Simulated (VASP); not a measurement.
# CuTe (Pmmn) in VASP: settings compared

The runs below take CuTe through single point, with BLYP, LDA, r2SCAN.

Everything below comes from runs of VASP 6.6.1. Logs are shortened: lines on timing, memory, paths and dates and some standing lists are left out, and cuts for length are marked.

## 1. Starting point

It takes space group Pmmn (No. 59, orthorhombic). The conventional cell has a = 3.155 Å, b = 4.092 Å, c = 6.956 Å, α = 90.00°, β = 90.00°, γ = 90.00°. Around Cu (site symmetry mm2) lie 4 Te at 2.60 to 2.76 Å and 4 Cu at 2.67 Å. Around Te (site symmetry mm2) lie 4 Cu at 2.60 to 2.76 Å.

## 2. Single point, BLYP

File INCAR:

```
SYSTEM = CuTe
  AGGAC = 1.0
  AGGAX = 1.0
  ALDAC = 0.0
  ALDAX = 1.0
  ALGO = Normal
  EDIFF = 1E-7
  ENCUT = 520
  GGA = B5
  ISIF = 2
  ISMEAR = -1
  LASPH = .True.
  LCHARG = .False.
  LREAL = .False.
  LWAVE = .False.
  NBANDS = 25
  NELM = 80
  PREC = Accurate
  SIGMA = 0.1
```

File KPOINTS:

```
k-points
0
Gamma
  7 5 3
  0 0 0
```

File POSCAR:

```
CuTe
1.0
    3.1550000000      0.0000000000      0.0000000000
    0.0000000000      4.0920000000      0.0000000000
    0.0000000000      0.0000000000      6.9560000000
Cu Te
2 2
Direct
    0.0000000000      0.5000000000      0.4527000000
    0.5000000000      0.0000000000      0.5473000000
    0.0000000000      0.0000000000      0.2213000000
    0.5000000000      0.5000000000      0.7787000000
```

Potentials or basis: VASP PAW PBE potentials, release 64 (Cu, Te).

The run is started by

```console
> cat potpaw_PBE.64/Cu/POTCAR potpaw_PBE.64/Te/POTCAR > POTCAR
> mpirun -np 1 vasp_std > vasp.out
```

OUTCAR:

```text
SYSTEM = CuTe
   EDIFF = 1E-7
   ENCUT = 520
   GGA = B5
   ISIF = 2
   ISMEAR = -1
   LASPH = .True.
   LREAL = .False.
   NELM = 80
   PREC = Accurate

 ion  position               nearest neighbor table
   1  0.000  0.500  0.453-   3 2.60   3 2.60   2 2.67   2 2.67   2 2.67   2 2.67   4 2.76   4 2.76

   2  0.500  0.000  0.547-   4 2.60   4 2.60   1 2.67   1 2.67   1 2.67   1 2.67   3 2.76   3 2.76

   3  0.000  0.000  0.221-   1 2.60   1 2.60   2 2.76   2 2.76
   4  0.500  0.500  0.779-   2 2.60   2 2.60   1 2.76   1 2.76

  LATTYP: Found a simple orthorhombic cell.
 ALAT       =     3.1550000000
 B/A-ratio  =     1.2969889065
 C/A-ratio  =     2.2047543582

  Lattice vectors:

 A1 = (   3.1550000000,   0.0000000000,   0.0000000000)
 A2 = (   0.0000000000,   4.0920000000,   0.0000000000)
 A3 = (   0.0000000000,   0.0000000000,   6.9560000000)

Analysis of symmetry for initial positions (statically):
=====================================================================
 Subroutine PRICEL returns:
 Original cell was already a primitive cell.

 Routine SETGRP: Setting up the symmetry group for a
 simple orthorhombic supercell.

 Subroutine GETGRP returns: Found  8 space group operations
 (whereof  4 operations were pure point group operations)
 out of a pool of  8 trial point group operations.

The static configuration has the point symmetry C_2v.
 The point group associated with its full space group is D_2h.

Analysis of symmetry for dynamics (positions and initial velocities):
=====================================================================
 Subroutine PRICEL returns:
 Original cell was already a primitive cell.

 Routine SETGRP: Setting up the symmetry group for a
 simple orthorhombic supercell.

 Subroutine GETGRP returns: Found  8 space group operations
 (whereof  4 operations were pure point group operations)
 out of a pool of  8 trial point group operations.

The dynamic configuration has the point symmetry C_2v.
 The point group associated with its full space group is D_2h.

 Subroutine INISYM returns: Found  8 space group operations
 (whereof  4 operations are pure point group operations),
 and found     1 'primitive' translations

----------------------------------------------------------------------------------------

                                     Primitive cell

  volume of cell :      89.8038

  direct lattice vectors                    reciprocal lattice vectors
[... 90 lines left out ...]
   EDIFF  = 0.1E-06   stopping-criterion for ELM
   LREAL  =      F    real-space projection
   EDIFFG = 0.1E-05   stopping-criterion for IOM
   NSW    =      0    number of steps for IOM
   IBRION =     -1    ionic relax: 0-MD 1-quasi-New 2-CG
   NFREE  =      0    steps in history (QN), initial steepest desc. (CG)
   ISIF   =      2    stress and relaxation
   ISYM   =      2    0-nonsym 1-usesym 2-fastsym
   POTIM  = 0.5000    time-step for ionic-motion
   TEBEG  =    0.0;   TEEND  =   0.0 temperature during run
   PSTRESS=    0.0 pullay stress
   NELECT =      34.0000    total number of electrons
   NUPDOWN=      -1.0000    fix difference up-down
   EMIN   =  10.00;   EMAX   =-10.00  energy-range for DOS
   EFERMI =   0.00;   METHOD = LEGACY
   ISMEAR =    -1;   SIGMA  =   0.10  broadening in eV -4-tet -1-fermi 0-gaus
   EFERMI_NEDOS =   21; number of points for ismear=-14 and -15
   IALGO  =     38    algorithm
   IMIX   =      4    mixing-type and parameters
     AMIX     =   0.40;   BMIX     =  1.00
     AMIX_MAG =   1.60;   BMIX_MAG =  1.00
  volume/ion in A,a.u.               =      22.45       151.51
  Fermi-wavevector in a.u.,A,eV,Ry     =   1.184322  2.238043 19.083769  1.402617
  Thomas-Fermi vector in A             =   2.320538
   LORBIT       =      0    0 simple, 1 ext, 2 COOP (PROOUT), +10 PAW based schemes
   GGA     = B5    functional components
   LHFCALC =     F    Hartree Fock is set to
   AEXX    =    0.0000 exact exchange contribution
   IVDW    =     0    specifies the selected vdW correction
   LEPSILON=     F    determine dielectric tensor
   LRPA    =     F    only Hartree local field effects (RPA)
 non-spin polarized calculation
  energy-cutoff  :      520.00
  volume of cell :       89.80
 maximum number of plane-waves:      2432
 NGX is ok and might be reduce to    24
   NGX = 11   NGY = 15   NGZ = 25

 number of electron      33.9999982 magnetization

 Free energy of the ion-electron system (eV)
  ---------------------------------------------------
  ext. energy  EPLUGINS =         0.00000000
  ---------------------------------------------------
  free energy    TOTEN  =       -11.10042238 eV

  energy without entropy =      -11.06114862  energy(sigma->0) =      -11.08078550

 E-fermi :   7.0487     XC(G=0):  -9.5047

 val. band max:        6.8532736808   @ k =   0.1429   0.0000   0.0000
 cond. band min:       7.0751048339   @ k =   0.1429   0.0000   0.3333
 fundamental gap:      0.2218311531
 Fermi energy:         7.0487210661

 k-point     1 :       0.0000    0.0000    0.0000
  band No.  band energies     occupation
      1      -6.1149      2.00000
      2      -5.1380      2.00000
      3       0.4793      2.00000
      4       2.8395      2.00000
      5       2.8874      2.00000
      6       3.6578      2.00000
[... 661 lines left out ...]
     24      13.4179      0.00000
     25      13.8386      0.00000

------------------------ aborting loop because EDIFF is reached ----------------------------------------

  FORCE on cell =-STRESS in cart. coord.  units (eV):
  Direction    XX          YY          ZZ          XY          YZ          ZX
  --------------------------------------------------------------------------------------
  -------------------------------------------------------------------------------------
  Total        3.5575456      3.4016860      3.9811753      0.0000000      0.0000000      0.0000000
  in kB       63.4697079     60.6890370     71.0276297      0.0000000      0.0000000      0.0000000
  external PRESSURE =      65.0621248 kB  Pullay stress =       0.0000000 kB

 VOLUME and BASIS-vectors are now :
 -----------------------------------------------------------------------------
  energy-cutoff  :      520.00
  volume of cell :       89.80
      direct lattice vectors                 reciprocal lattice vectors
     3.155000000  0.000000000  0.000000000     0.316957211  0.000000000  0.000000000
     0.000000000  4.092000000  0.000000000     0.000000000  0.244379277  0.000000000
     0.000000000  0.000000000  6.956000000     0.000000000  0.000000000  0.143760782

 POSITION                                       TOTAL-FORCE (eV/Angst)
 -----------------------------------------------------------------------------------
      0.00000      2.04600      3.14898         0.000000      0.000000     -0.016836
      1.57750      0.00000      3.80702         0.000000      0.000000      0.016836
      0.00000      0.00000      1.53936         0.000000      0.000000     -0.336499
      1.57750      2.04600      5.41664         0.000000      0.000000      0.336499
 -----------------------------------------------------------------------------------
    total drift:                                0.000000      0.000000     -0.000000

  FREE ENERGIE OF THE ION-ELECTRON SYSTEM (eV)
  ---------------------------------------------------
  free  energy   TOTEN  =       -11.1004223752 eV

  energy  without entropy=      -11.0611486248  energy(sigma->0) =      -11.08078550
```

OSZICAR:

```text
N       E                     dE             d eps       ncg     rms          rms(c)
DAV:   1     0.242263859317E+03    0.24226E+03   -0.14287E+04  1200   0.157E+03
DAV:   2     0.597311907158E+01   -0.23629E+03   -0.22411E+03  1202   0.310E+02
DAV:   3    -0.118096172963E+02   -0.17783E+02   -0.17114E+02  1602   0.109E+02
DAV:   4    -0.124777147724E+02   -0.66810E+00   -0.66607E+00  1552   0.181E+01
DAV:   5    -0.125068531936E+02   -0.29138E-01   -0.29136E-01  1944   0.374E+00    0.138E+01
DAV:   6    -0.128746093874E+02   -0.36776E+00   -0.21153E+01  1455   0.123E+02    0.994E+00
DAV:   7    -0.111040129770E+02    0.17706E+01   -0.59152E+00  1547   0.712E+01    0.347E+00
DAV:   8    -0.111391600860E+02   -0.35147E-01   -0.76764E-01  1926   0.174E+01    0.199E+00
DAV:   9    -0.110997646050E+02    0.39395E-01   -0.23039E-01  1666   0.127E+01    0.101E+00
DAV:  10    -0.111032048242E+02   -0.34402E-02   -0.21952E-02  1656   0.406E+00    0.710E-01
DAV:  11    -0.111007821087E+02    0.24227E-02   -0.38935E-03  1878   0.179E+00    0.293E-01
DAV:  12    -0.111004023076E+02    0.37980E-03   -0.20003E-03  1912   0.913E-01    0.306E-02
DAV:  13    -0.111004301232E+02   -0.27816E-04   -0.39352E-04  1902   0.211E-01    0.842E-02
DAV:  14    -0.111004272066E+02    0.29166E-05   -0.46293E-06  1895   0.248E-02    0.503E-02
DAV:  15    -0.111004245988E+02    0.26078E-05   -0.18712E-05  1624   0.288E-02    0.484E-02
DAV:  16    -0.111004224180E+02    0.21808E-05   -0.57604E-06  1830   0.453E-02    0.358E-03
DAV:  17    -0.111004223752E+02    0.42836E-07   -0.40508E-07  1397   0.418E-03
   1 F= -.11100422E+02 E0= -.11080786E+02  d E =-.392738E-01
```

Run time: 63 s. Hardware: 1 thread of Intel Xeon Platinum 8488C (Sapphire Rapids), shared host; peak memory 0.2 GiB.

What came out:

- Free energy: -11.1004 eV
- Pressure: 6.5 GPa
- Largest force: 0.336 eV/Å
- Band gap on the k mesh: none (metal or under the smearing width)

Forces in eV/Å, atoms in the order of the input:
```
Cu   0.000  0.000 -0.017
Cu   0.000  0.000  0.017
Te   0.000  0.000 -0.336
Te   0.000  0.000  0.336
```

Levels at points of the mesh, in eV from the Fermi level:
| k point | band 13 | band 14 | band 15 | band 16 | band 17 | band 18 | band 19 | band 20 |
| --- | --- | --- | --- | --- | --- | --- | --- | --- |
| (0.00, 0.00, 0.00) | -2.28 | -1.96 | -1.00 | 0.16 | 1.56 | 1.70 | 2.50 | 3.05 |

Caveat: the PAW data sets were made with another functional, which shifts forces and pressure a little; this functional lacks dispersion, which binds the layers, so the pressure and a relaxed spacing across them are unreliable.

(Part 1 of 2 ends here.)
